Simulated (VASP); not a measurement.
# YAl2 (Fd-3m) in VASP: electric field gradients with r2SCAN

Aim: the electric field gradients of YAl2 with r2SCAN.

Everything below comes from runs of VASP 6.6.1. Logs are shortened: lines on timing, memory, paths and dates and some standing lists are left out, and cuts for length are marked.

### Step 1. Starting point

Symmetry: Fd-3m, No. 227, cubic system. The conventional cell has a = 7.849 Å, b = 7.849 Å, c = 7.849 Å, α = 90.00°, β = 90.00°, γ = 90.00°. Y (site symmetry -43m) has 12 Al at 3.25 Å and 4 Y at 3.40 Å as nearest neighbours. Al (site symmetry -3m) is surrounded by 6 Al at 2.77 Å.

The cell comes from a database or a generator and needn't be the stable form of this composition.

### Step 2. Electric field gradients, r2SCAN

File INCAR:

```
PREC = Accurate ; ENCUT = 520
EDIFF = 1E-7 ; ISMEAR = -1
SIGMA = 0.05 ; LREAL = F
LASPH = T ; NELM = 60
ALGO = Normal ; ISIF = 2
LWAVE = F ; LCHARG = F
METAGGA = R2SCAN ; LMIXTAU = T
LEFG = T
```

File KPOINTS:

```
Automatic mesh
0
Gamma
  7 7 7
```

File POSCAR:

```
YAl2
1.0
    0.0000000000      3.9244367451      3.9244367451
    3.9244367451      0.0000000000      3.9244367451
    3.9244367451      3.9244367451      0.0000000000
Y Al
2 4
Direct
    0.7500000000      0.7500000000      0.7500000000
    0.5000000000      0.5000000000      0.5000000000
    0.1250000000      0.6250000000      0.1250000000
    0.1250000000      0.1250000000      0.6250000000
    0.6250000000      0.1250000000      0.1250000000
    0.1250000000      0.1250000000      0.1250000000
```

Potentials or basis: VASP PAW PBE potentials, release 64 (Y_sv, Al).

On the command line:

```bash
> cat potpaw_PBE.64/Y_sv/POTCAR potpaw_PBE.64/Al/POTCAR > POTCAR
> mpirun -np 1 vasp_std > vasp.out
```

OUTCAR:

```text
PREC = Accurate
   ENCUT = 520
   EDIFF = 1E-7
   ISMEAR = -1
   LREAL = F
   LASPH = T
   NELM = 60
   ISIF = 2
   METAGGA = R2SCAN

 ion  position               nearest neighbor table
   1  0.750  0.750  0.750-   3 3.25   5 3.25   3 3.25   5 3.25   4 3.25   6 3.25   4 3.25   6 3.25
                             6 3.25   3 3.25   4 3.25   5 3.25   2 3.40   2 3.40   2 3.40   2 3.40
   2  0.500  0.500  0.500-   4 3.25   6 3.25   4 3.25   6 3.25   3 3.25   5 3.25   3 3.25   5 3.25
                             6 3.25   5 3.25   4 3.25   3 3.25   1 3.40   1 3.40   1 3.40   1 3.40
   3  0.125  0.625  0.125-   6 2.77   4 2.77   4 2.77   5 2.77   6 2.77   5 2.77   2 3.25   1 3.25
                             2 3.25   1 3.25   2 3.25   1 3.25
   4  0.125  0.125  0.625-   6 2.77   3 2.77   5 2.77   6 2.77   3 2.77   5 2.77   2 3.25   1 3.25
                             2 3.25   1 3.25   1 3.25   2 3.25
   5  0.625  0.125  0.125-   6 2.77   4 2.77   3 2.77   3 2.77   4 2.77   6 2.77   2 3.25   1 3.25
                             2 3.25   1 3.25   1 3.25   2 3.25
   6  0.125  0.125  0.125-   3 2.77   4 2.77   5 2.77   4 2.77   3 2.77   5 2.77   2 3.25   1 3.25
                             2 3.25   1 3.25   2 3.25   1 3.25

  LATTYP: Found a face centered cubic cell.
 ALAT       =     7.8488734902

  Lattice vectors:

 A1 = (   0.0000000000,   3.9244367451,   3.9244367451)
 A2 = (   3.9244367451,   0.0000000000,   3.9244367451)
 A3 = (   3.9244367451,   3.9244367451,   0.0000000000)

Analysis of symmetry for initial positions (statically):
=====================================================================
 Subroutine PRICEL returns:
 Original cell was already a primitive cell.

 Routine SETGRP: Setting up the symmetry group for a
 face centered cubic supercell.

 Subroutine GETGRP returns: Found 48 space group operations
 (whereof 24 operations were pure point group operations)
 out of a pool of 48 trial point group operations.

The static configuration has the point symmetry T_d .
 The point group associated with its full space group is O_h .

Analysis of symmetry for dynamics (positions and initial velocities):
=====================================================================
 Subroutine PRICEL returns:
 Original cell was already a primitive cell.

 Routine SETGRP: Setting up the symmetry group for a
 face centered cubic supercell.

 Subroutine GETGRP returns: Found 48 space group operations
 (whereof 24 operations were pure point group operations)
 out of a pool of 48 trial point group operations.

The dynamic configuration has the point symmetry T_d .
 The point group associated with its full space group is O_h .

 Subroutine INISYM returns: Found 48 space group operations
 (whereof 24 operations are pure point group operations),
 and found     1 'primitive' translations

----------------------------------------------------------------------------------------

                                     Primitive cell

  volume of cell :     120.8821

  direct lattice vectors                    reciprocal lattice vectors
     0.000000000  3.924436745  3.924436745    -0.127406818  0.127406818  0.127406818
     3.924436745  0.000000000  3.924436745     0.127406818 -0.127406818  0.127406818
     3.924436745  3.924436745  0.000000000     0.127406818  0.127406818 -0.127406818

  length of vectors
     5.549991670  5.549991670  5.549991670     0.220675083  0.220675083  0.220675083

  position of ions in fractional coordinates (direct lattice)
     0.750000000  0.750000000  0.750000000
     0.500000000  0.500000000  0.500000000
     0.125000000  0.625000000  0.125000000
     0.125000000  0.125000000  0.625000000
     0.625000000  0.125000000  0.125000000
     0.125000000  0.125000000  0.125000000

  ion indices of the primitive-cell ions
   primitive index   ion index
                 1           1
                 2           2
                 3           3
                 4           4
                 5           5
                 6           6

----------------------------------------------------------------------------------------

 KPOINTS: Automatic mesh

Automatic generation of k-mesh.
 Grid dimensions read from file:
 generate k-points for:    7    7    7

 Generating k-lattice:

  Cartesian coordinates                     Fractional coordinates (reciprocal lattice)
    -0.018200974  0.018200974  0.018200974     0.142857143  0.000000000  0.000000000
     0.018200974 -0.018200974  0.018200974     0.000000000  0.142857143  0.000000000
     0.018200974  0.018200974 -0.018200974     0.000000000  0.000000000  0.142857143

  Length of vectors
     0.031525012  0.031525012  0.031525012

  Shift w.r.t. Gamma in fractional coordinates (k-lattice)
     0.000000000  0.000000000  0.000000000

 Subroutine IBZKPT returns following result:
 ===========================================

 Found     20 irreducible k-points:

 Following reciprocal coordinates:
            Coordinates               Weight
  0.000000  0.000000  0.000000      1.000000
  0.142857  0.000000  0.000000      8.000000
  0.285714  0.000000  0.000000      8.000000
  0.428571  0.000000  0.000000      8.000000
  0.142857  0.142857  0.000000      6.000000
  0.285714  0.142857  0.000000     24.000000
[... 12 lines left out ...]
 -0.428571  0.428571  0.142857     24.000000
 -0.285714  0.428571  0.142857     24.000000
   k-points           NKPTS =     20   k-points in BZ     NKDIM =     20   number of bands    NBANDS=     21
   number of dos      NEDOS =    301   number of ions     NIONS =      6
   total plane-waves  NPLWV =  74088
   dimension x,y,z NGX =    42 NGY =   42 NGZ =   42
   dimension x,y,z NGXF=    84 NGYF=   84 NGZF=   84
   ions per type =               2   4
   NGX,Y,Z   is equivalent  to a cutoff of  12.58, 12.58, 12.58 a.u.
   NGXF,Y,Z  is equivalent  to a cutoff of  25.16, 25.16, 25.16 a.u.
 SYSTEM =  unknown system
   PREC   = accura    normal or accurate (medium, high low for compatibility)
   ISTART =      0    job   : 0-new  1-cont  2-samecut
   ICHARG =      2    charge: 1-file 2-atom 10-const
   ISPIN  =      1    spin polarized calculation?
   LNONCOLLINEAR =      F non collinear calculations
   LSORBIT =      F    spin-orbit coupling
   LASPH  =      T    aspherical Exc in radial PAW
   ENCUT  =  520.0 eV  38.22 Ry    6.18 a.u.  10.32 10.32 10.32*2*pi/ulx,y,z
   NELM   =     60;   NELMIN=  2; NELMDL= -5     # of ELM steps
   EDIFF  = 0.1E-06   stopping-criterion for ELM
   LREAL  =      F    real-space projection
   EDIFFG = 0.1E-05   stopping-criterion for IOM
   NSW    =      0    number of steps for IOM
   IBRION =     -1    ionic relax: 0-MD 1-quasi-New 2-CG
   NFREE  =      0    steps in history (QN), initial steepest desc. (CG)
   ISIF   =      2    stress and relaxation
   ISYM   =      2    0-nonsym 1-usesym 2-fastsym
   POTIM  = 0.5000    time-step for ionic-motion
   TEBEG  =    0.0;   TEEND  =   0.0 temperature during run
   PSTRESS=    0.0 pullay stress
   NELECT =      34.0000    total number of electrons
   NUPDOWN=      -1.0000    fix difference up-down
   EMIN   =  10.00;   EMAX   =-10.00  energy-range for DOS
   EFERMI =   0.00;   METHOD = LEGACY
   ISMEAR =    -1;   SIGMA  =   0.05  broadening in eV -4-tet -1-fermi 0-gaus
   EFERMI_NEDOS =   21; number of points for ismear=-14 and -15
   IALGO  =     38    algorithm
   IMIX   =      4    mixing-type and parameters
     AMIX     =   0.40;   BMIX     =  1.00
     AMIX_MAG =   1.60;   BMIX_MAG =  1.00
  volume/ion in A,a.u.               =      20.15       135.96
  Fermi-wavevector in a.u.,A,eV,Ry     =   1.072623  2.026964 15.653779  1.150520
  Thomas-Fermi vector in A             =   2.208399
   LORBIT       =      0    0 simple, 1 ext, 2 COOP (PROOUT), +10 PAW based schemes
   METAGGA = R2SCAN    functional components
   LHFCALC =     F    Hartree Fock is set to
   AEXX    =    0.0000 exact exchange contribution
   IVDW    =     0    specifies the selected vdW correction
   LEPSILON=     F    determine dielectric tensor
   LRPA    =     F    only Hartree local field effects (RPA)
 non-spin polarized calculation
  energy-cutoff  :      520.00
  volume of cell :      120.88
 maximum number of plane-waves:      3287
 NGX is ok and might be reduce to    42
   NGX = 21   NGY = 21   NGZ = 21

 number of electron      33.9999999 magnetization

 Free energy of the ion-electron system (eV)
  ---------------------------------------------------
  ext. energy  EPLUGINS =         0.00000000
  ---------------------------------------------------
  free energy    TOTEN  =       -71.06830087 eV

  energy without entropy =      -71.04000897  energy(sigma->0) =      -71.05415492

 E-fermi :   5.9783     XC(G=0): -10.8494

 val. band max:        5.9376792823   @ k =  -0.4286   0.4286   0.0000
 cond. band min:       5.9904113271   @ k =  -0.4286   0.4286   0.0000
 fundamental gap:      0.0527320448
 Fermi energy:         5.9783365065

 k-point     1 :       0.0000    0.0000    0.0000
  band No.  band energies     occupation
      1     -37.8534      2.00000
      2     -37.7634      2.00000
      3     -17.3394      2.00000
      4     -17.3394      2.00000
      5     -17.3394      2.00000
      6     -17.0866      2.00000
[... 13 lines left out ...]
     20       8.7208      0.00000
     21       8.7208      0.00000

 k-point     2 :       0.1429    0.0000    0.0000
  band No.  band energies     occupation
      1     -37.8501      2.00000
      2     -37.7667      2.00000
      3     -17.3467      2.00000
      4     -17.3467      2.00000
      5     -17.3419      2.00000
      6     -17.0872      2.00000
[... 424 lines left out ...]
 k-point    20 :      -0.2857    0.4286    0.1429
  band No.  band energies     occupation
      1     -37.8146      2.00000
      2     -37.8021      2.00000
      3     -17.4185      2.00000
      4     -17.4038      2.00000
      5     -17.2474      2.00000
      6     -17.1889      2.00000
[... 13 lines left out ...]
     20       7.3388      0.00000
     21       8.0340      0.00000

------------------------ aborting loop because EDIFF is reached ----------------------------------------

  FORCE on cell =-STRESS in cart. coord.  units (eV):
  Direction    XX          YY          ZZ          XY          YZ          ZX
  --------------------------------------------------------------------------------------
  -------------------------------------------------------------------------------------
  Total        0.0298045      0.0298045      0.0298045     -0.0000000      0.0000000      0.0000000
  in kB        0.3950303      0.3950303      0.3950303     -0.0000000      0.0000000      0.0000000
  external PRESSURE =       0.3950303 kB  Pullay stress =       0.0000000 kB

 VOLUME and BASIS-vectors are now :
 -----------------------------------------------------------------------------
  energy-cutoff  :      520.00
  volume of cell :      120.88
      direct lattice vectors                 reciprocal lattice vectors
     0.000000000  3.924436745  3.924436745    -0.127406818  0.127406818  0.127406818
     3.924436745  0.000000000  3.924436745     0.127406818 -0.127406818  0.127406818
     3.924436745  3.924436745  0.000000000     0.127406818  0.127406818 -0.127406818

 POSITION                                       TOTAL-FORCE (eV/Angst)
 -----------------------------------------------------------------------------------
      5.88666      5.88666      5.88666        -0.000000     -0.000000     -0.000000
      3.92444      3.92444      3.92444         0.000000      0.000000      0.000000
      2.94333      0.98111      2.94333         0.000000      0.000000     -0.000000
      2.94333      2.94333      0.98111         0.000000     -0.000000     -0.000000
      0.98111      2.94333      2.94333         0.000000      0.000000     -0.000000
      0.98111      0.98111      0.98111         0.000000     -0.000000     -0.000000
 -----------------------------------------------------------------------------------
    total drift:                               -0.000000     -0.000000      0.000000

  FREE ENERGIE OF THE ION-ELECTRON SYSTEM (eV)
  ---------------------------------------------------
  free  energy   TOTEN  =       -71.0683008748 eV

  energy  without entropy=      -71.0400089654  energy(sigma->0) =      -71.05415492

 Electric field gradients (V/A^2)
---------------------------------------------------------------------
 ion       V_xx      V_yy      V_zz      V_xy      V_xz      V_yz
---------------------------------------------------------------------
   1       0.000    -0.000    -0.000    -0.000    -0.000    -0.000
   2       0.000    -0.000    -0.000    -0.000    -0.000    -0.000
   3       0.000    -0.000     0.000    -5.422     5.422    -5.422
   4       0.000     0.000    -0.000     5.422    -5.422    -5.422
   5      -0.000     0.000     0.000    -5.422    -5.422     5.422
   6      -0.000    -0.000     0.000     5.422     5.422     5.422
---------------------------------------------------------------------

 Electric field gradients after diagonalization (V/A^2)
 (convention: |V_zz| > |V_xx| > |V_yy|)
----------------------------------------------------------------------
 ion       V_xx      V_yy      V_zz     asymmetry (V_yy - V_xx)/ V_zz
----------------------------------------------------------------------
   1       0.000     0.000    -0.000       0.000
   2       0.000     0.000    -0.000       0.000
   3      -5.422    -5.422    10.843       0.000
   4      -5.422    -5.422    10.843       0.000
   5      -5.422    -5.422    10.843       0.000
   6      -5.422    -5.422    10.843       0.000
----------------------------------------------------------------------

           NMR quadrupolar parameters

 Cq : quadrupolar parameter    Cq=e*Q*V_zz/h
 eta: asymmetry parameters     (V_yy - V_xx)/ V_zz
 Q  : nuclear electric quadrupole moment in mb (millibarn)
----------------------------------------------------------------------
 ion       Cq(MHz)       eta       Q (mb)
----------------------------------------------------------------------
   1      -0.000       0.000       1.000
   2      -0.000       0.000       1.000
   3       0.026       0.000       1.000
   4       0.026       0.000       1.000
   5       0.026       0.000       1.000
   6       0.026       0.000       1.000
----------------------------------------------------------------------
```

It took 6.3 min on 1 thread of Intel Xeon 6975P-C (Granite Rapids), shared host; peak memory 0.31 GiB.

Results:

```yaml
Free_energy: -71.0683 eV
Pressure: 0.0 GPa
Band_gap_on_the_k_mesh: none (metal or under the smearing width)
```

Electric field gradients, principal values (V/Å²):
```csv
atom,Vxx,Vyy,Vzz
1 Y,0.000,0.000,0.000
2 Y,0.000,0.000,0.000
3 Al,-5.422,-5.422,10.843
4 Al,-5.422,-5.422,10.843
5 Al,-5.422,-5.422,10.843
6 Al,-5.422,-5.422,10.843
```

Caveat: the PAW data sets were made with another functional, which shifts forces and pressure a little.
